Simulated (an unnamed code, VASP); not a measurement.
# BiTeBr: VASP beside the unnamed code, part 2 of 2

Wanted: the spread between two codes on one cell, functional and k mesh. The cell is taken from a series of VASP runs on this material, whose earlier steps may have relaxed, scaled or displaced it; both programs get it as it stands.

VASP 6.6.1 and the unnamed code.

So far: The starting structure; VASP: relaxation of cell and atoms, PBEsol.

## 3. The unnamed code: relaxation of cell and atoms, PBEsol

Level of this step: the unnamed code beside VASP: Kohn-Sham DFT, plane waves, PBEsol (unnamed code).

The unnamed code runs on its default PAW (the set named soft_2) files.

The same cell, functional, mesh and smearing now go to the unnamed code, which takes its cutoff from its data sets.

Contents of input.yaml:

```yaml
crystal:
  lattice:
    - [4.2644285346, 0.0, 0.0]
    - [-2.1322142673, 3.6931034436, 0.0]
    - [0.0, 0.0, 6.5270240639]
  atoms:
    - { symbol: Bi, position: [0.0, 0.0, 0.0059503574] }
    - { symbol: Te, position: [0.3333333333, 0.6666666667, 0.2727240485] }
    - { symbol: Br, position: [0.6666666667, 0.3333333333, 0.7213255941] }
hamiltonian:
  xc: pbesol
  pseudopotentials: { kind: paw }
kpoints:
  mp_grid: { grid: [6, 6, 4] }
scf:
  occupations: { method: gaussian, width: 0.03 }
relax:
  f_tol: 0.01
  max_steps: 60
  cell: { stress_tol: 0.05 }
output:
  forces: true
  stress: true
  write_density: true
  write_potential: true
  elf: true
  volumetric_format: npy
```

Run with:

```bash
$ dft run input.yaml --threads 4 --pin off --max-ram 9216MiB --backend cpu --events-out ev --progress --plain --runs-dir out
```

Numbers of over 12 decimals in the logs are rounded to 6 here.

The program printed:

```text
Engine: dft, aarch64-unknown-linux-gnu
Pseudopotentials: kind: paw
Pseudopotential: Bi, paw, valence charge 15, recommended cutoff 420 eV (normal), Bi.paw
Pseudopotential: Te, paw, valence charge 16, recommended cutoff 420 eV (normal), Te.paw
Pseudopotential: Br, paw, valence charge 7, recommended cutoff 420 eV (normal), Br.paw
Functional definition: PBEsol
  exchange = pbesol_x
  correlation = pbesol_c
Crystal: 3 atoms, lattice volume = 102.794 Å³
Basis set: ecut = 420 eV, 1971 PW (Γ), exchange–correlation on 60×60×90 points (8 copies of the dense FFT grid, shifted against one another)
Bands: 23, of which v1, the nominal top of the filled ones, is band 19 counted from 1 (18 counted from 0)
Symmetry: 6 space group operations
Space group: P3m1 (ITA 156), of the structure as read, at distance tolerance 4.7e-5 Å
k-points: 24 of 144 (time reversal used)
Non-local potential: Bi, projectors of the file, l = 0: 2, l = 1: 2, l = 2: 2, l = 3: 2
Non-local potential: Te, projectors of the file, l = 0: 2, l = 1: 2, l = 2: 2, l = 3: 2
Non-local potential: Br, projectors of the file, l = 0: 2, l = 1: 2, l = 2: 2
PAW form: soft (Blöchl's): semilocal exchange-correlation on the pseudo side does not see the compensation charge
PAW frozen core: Bi, regenerated for the run's functional, and the local potential with it (the file was generated under x = pbe(κ = 0.804, μ = 0.219515), c = pbe(β = 0.066725))
PAW frozen core: Te, regenerated for the run's functional, and the local potential with it (the file was generated under x = pbe(κ = 0.804, μ = 0.219515), c = pbe(β = 0.066725))
PAW frozen core: Br, regenerated for the run's functional, and the local potential with it (the file was generated under x = pbe(κ = 0.804, μ = 0.219515), c = pbe(β = 0.066725))
PAW one-centre angular grid: Bi, 590 points (default); XC on 64 Gauss nodes
PAW one-centre angular grid: Te, 590 points (default); XC on 64 Gauss nodes
PAW one-centre angular grid: Br, 110 points (default); XC on 64 Gauss nodes
Initial density: superposition of atomic densities (neutral atoms: chi_scale 0, normalization atom), corrected by the library's trained network
Initial wavefunctions: pseudopotential atomic-orbital guess
Functional: x = pbesol(κ = 0.804, μ = 0.123457), c = pbesol(β = 0.046)
SCF iter   1: F=—  HF=-21881.402392 eV  |F-HF|=—  |Δ(HF+E_count)|=         —  Δρ=1.87e-3  dr2=6.03e-3  ethr=1.77e-3  ⟨swp⟩=7.5  Hψ=2856  notcnv=0
preconditioner: auto → Resta (q_TF=auto, 2.311 Å⁻¹)  ε∞=4.1  [insulator: Δε(μ)=1.065 eV  Ē_g=8.852 eV  σ=0.030 eV  W_gap=1.00  n_scr=22 (ndim 8)  ℏωp=15.5 eV  f_vac=0.044  D(μ)=0.00/eV (n_scr^D=0)  ε∞_Penn≈4.1]
SCF iter   2: F=—  HF=-21881.398897 eV  |F-HF|=—  |Δ(HF+E_count)|=   3.49e-3  Δρ=1.01e-3  dr2=1.04e-3  ethr=1.59e-5  ⟨swp⟩=2.0  Hψ=1161  notcnv=0
SCF iter   3: F=—  HF=-21881.398982 eV  |F-HF|=—  |Δ(HF+E_count)|=   8.43e-5  Δρ=3.24e-4  dr2=1.27e-4  ethr=2.73e-6  ⟨swp⟩=3.0  Hψ=989  notcnv=0
SCF iter   4: F=—  HF=-21881.399028 eV  |F-HF|=—  |Δ(HF+E_count)|=   4.65e-5  Δρ=1.17e-4  dr2=2.15e-5  ethr=3.35e-7  ⟨swp⟩=2.4  Hψ=724  notcnv=0
SCF iter   5: F=—  HF=-21881.399043 eV  |F-HF|=—  |Δ(HF+E_count)|=   1.52e-5  Δρ=2.31e-5  dr2=7.58e-7  ethr=5.66e-8  ⟨swp⟩=2.0  Hψ=718  notcnv=0
SCF iter   6: F=—  HF=-21881.399045 eV  |F-HF|=—  |Δ(HF+E_count)|=   1.08e-6  Δρ=9.76e-6  dr2=1.83e-7  ethr=2.63e-10  ⟨swp⟩=11.0  Hψ=4650  notcnv=0
SCF iter   7: F=-21881.399045 eV  HF=-21881.399045 eV  |F-HF|=1.63e-8  |Δ(HF+E_count)|=   1.55e-7  Δρ=2.62e-6  dr2=1.48e-8  ethr=2.63e-10  ⟨swp⟩=10.0  Hψ=3962  notcnv=0
SCF 1 converged in 7 iterations: F = -21881.399045 eV  dr2 = 1.48e-8
  greatest PAW one-centre occupation: 0.998 electrons in one spin orbital (limit 2), on the Te atom at site 1 (counted from 0), in its partial waves of l = 2
relax step   1: F+E_penalty+E_count = -21881.39904471 eV  Δ(F+E_penalty+E_count) = +0.000e0 eV  max|allowed force component| = 2.868e-2 eV/Å  Δτ_max = 0.0000 Å  P = -0.030 GPa  Ω = 102.794 Å³  (7 SCF iters, dr2 threshold 1.00e-7 eV, accepted)
[...]
relax step   2: F+E_penalty+E_count = -21881.39903023 eV  Δ(F+E_penalty+E_count) = +1.447e-5 eV  max|allowed force component| = 3.330e-2 eV/Å  Δτ_max = 0.0057 Å  P = +0.072 GPa  Ω = 102.816 Å³  energy of the carried Pulay correction = -3.305e-6 eV  (5 SCF iters, dr2 threshold 5.14e-8 eV, rejected (line search))
[...]
relax step   3: F+E_penalty+E_count = -21881.39910400 eV  Δ(F+E_penalty+E_count) = -5.929e-5 eV  max|allowed force component| = 3.906e-3 eV/Å  Δτ_max = 0.0028 Å  P = +0.010 GPa  Ω = 102.830 Å³  energy of the carried Pulay correction = -5.344e-6 eV  (7 SCF iters, accepted)
[...]
relax step   4: F+E_penalty+E_count = -21881.39911734 eV  Δ(F+E_penalty+E_count) = -1.333e-5 eV  max|allowed force component| = 3.907e-3 eV/Å  Δτ_max = 0.0000 Å  P = +0.010 GPa  Ω = 102.830 Å³  stress off target by 2.24e-2 GPa  SCF on the basis re-selected at this cell (its energy is not comparable with the rows above)  (4 SCF iters)
basis re-selected at this cell: Δ(F+E_penalty+E_count) = -1.333e-5 eV, ΔP = -0.000 GPa vs the last step (what re-selecting the basis moved, of the pressure what is left beyond the Pulay correction that the steps carried, after the strain that the cell walked since its last selection, with what the two solves' SCF thresholds leave and, on support functions, any second-order correction that the steps lacked; it is no m [...]
SCF converged after 4 iterations
Free energy (F): -21881.399117 eV
Harris-Foulkes:  -21881.399117 eV  (|F-HF|=7.28e-12)
Internal energy: -21881.399117 eV  (E = F + TS)
E sigma→0 (E₀):  -21881.399117 eV
Fermi energy:    6.951543 eV
--- Per-component energies (eV) ---
  E_band       = -438.724160
  E_kinetic    = 615.051170
  E_local      = -3590.412587  (includes V_loc(G=0)·N_el)
  E_nonlocal   = 326.257089
  E_hartree    = 1620.574399
  E_xc         = -535.206998
  E_vxc        = -352.007981  (∫ρ·V_xc dr)
  E_paw        = -17296.577677  (= ΣΔE_a)
  E_vpaw       = -678.759925  (= ΣTr[D̂ρ^β])
  E_aug_tail   = -0.000652  (compensation charges beyond the density's cutoff)
  E_ewald      = -3021.640699
  E_core_change = 0.556838  (= ΣΔE_core)
  E_smearing   = -0.000000  (= −TS)
  E_closure    = 0.000000  (closes the sum)
  Σ components = -21881.399117   (vs F -21881.399117, Δ=0.00e0)
--- Forces (eV/Å), atoms counted from 1 ---
  atom   1  Bi    -0.00000000     0.00000000     0.00043722
  atom   2  Te     0.00000000     0.00000000    -0.00390606
  atom   3  Br     0.00000000    -0.00000000     0.00347030
  max |Σ_I F_I| component: 1.46e-6 eV/Å
--- Stress (GPa, compression-positive) ---
        0.004104       0.000000       0.000000
        0.000000       0.004104      -0.000000
        0.000000      -0.000000       0.022383
  P = ⅓ Tr σ = 0.0102 GPa (0.102 kbar)
--- Band table (eV; the first three rows and the last of 24) ---
  k-point 0: bands = [... 15 lower, 4.4256, 5.5124, 5.7132, 5.7132, 7.9930, 8.7750, 8.7750, 12.7267]
  k-point 1: bands = [... 15 lower, 4.4106, 5.7806, 5.7806, 5.9776, 7.7802, 8.6343, 8.6343, 12.6197]
  k-point 2: bands = [... 15 lower, 4.3964, 5.8511, 5.8511, 6.4108, 7.4923, 8.4952, 8.4952, 12.3259]
  k-point 23: bands = [... 15 lower, 2.6404, 5.1298, 5.5628, 5.8921, 8.4117, 9.3358, 9.7534, 13.4374]
--- Relaxed structure (3 steps of the walk, 2 accepted, 1 SCFs on fresh bases) ---
  F+E_penalty+E_count = -21881.39911734 eV   max|allowed force component| = 3.907e-3 eV/Å   (the final SCF, on the basis selected at the relaxed cell)
  cell:  # Å, volume = 102.8304 Å³
    - [4.264739, 0.0, 0]
    - [-2.132370, 3.693373, 0]
    - [0, 0, 6.528388]
  atoms:
    - { symbol: Bi, position: [0, 0, 0.00612137] }
    - { symbol: Te, position: [0.333333, 0.666667, 0.272293] }
    - { symbol: Br, position: [0.666667, 0.333333, 0.721586] }
```

Elapsed: 11 s, on 4 threads of Arm Neoverse N1, shared host; peak memory 0.42 GiB.

## 4. Side by side

Known differences besides the potentials themselves: both relaxations stop at a tolerance, which leaves soft axes loose, and VASP keeps its plane-wave basis; the data sets hold 38 valence electrons in the unnamed code (default PAW (the set named soft_2) files) and 28 in VASP; the cutoff is 420 eV in the unnamed code and 450 eV in VASP; the unnamed code makes its cores anew for this functional, VASP keeps those of its PBE data sets; the unnamed code adds a Pulay correction to the stress that steers its cell, VASP none. Total energies have different zeros and are not compared.

The two programs side by side:

| quantity | unnamed code | VASP | difference |
| --- | --- | --- | --- |
| volume (Å³) | 102.83 | 102.86 | -0.03 % |
| edge a after relaxation, in the typed setting (Å) | 4.265 | 4.264 | +0.01 % |
| edge c after relaxation, in the typed setting (Å) | 6.528 | 6.532 | -0.05 % |

The walks stopped with 0.01 GPa left in the unnamed code and -0.01 GPa in VASP; each walk ends within a tolerance, so the volume difference is uncertain by about these residues over the bulk modulus, most in soft cells.

## 5. What came out

```yaml
difference_in_edge_c_after_relaxation_in_the_typed_setting_relaxation_of_cell_and_atoms_pbesol: -0.047 %
```

**Reading.** The difference in edge c after relaxation, in the typed setting is -0.047 % (relaxation of cell and atoms, PBEsol), within the 1.2 % picked in this series as the mark of a large difference, as far as the stopping tolerances let one tell. Such differences can come from data sets, numerical settings and the points named under the comparisons, not from the functional's error against experiment.

[Lines on the potential files, build, host, timing and source positions are cut from VASP's logs without a mark.]

[Logs are printed without paths, hosts, clocks, repeated set-up lines and the standing remarks that a program may print on its own settings, such as how far it seeks lower states.]

[Hosts, paths, dates, database ids (printed as entryN), source tags and the programs' standing remarks are cut or masked in the printed files.]
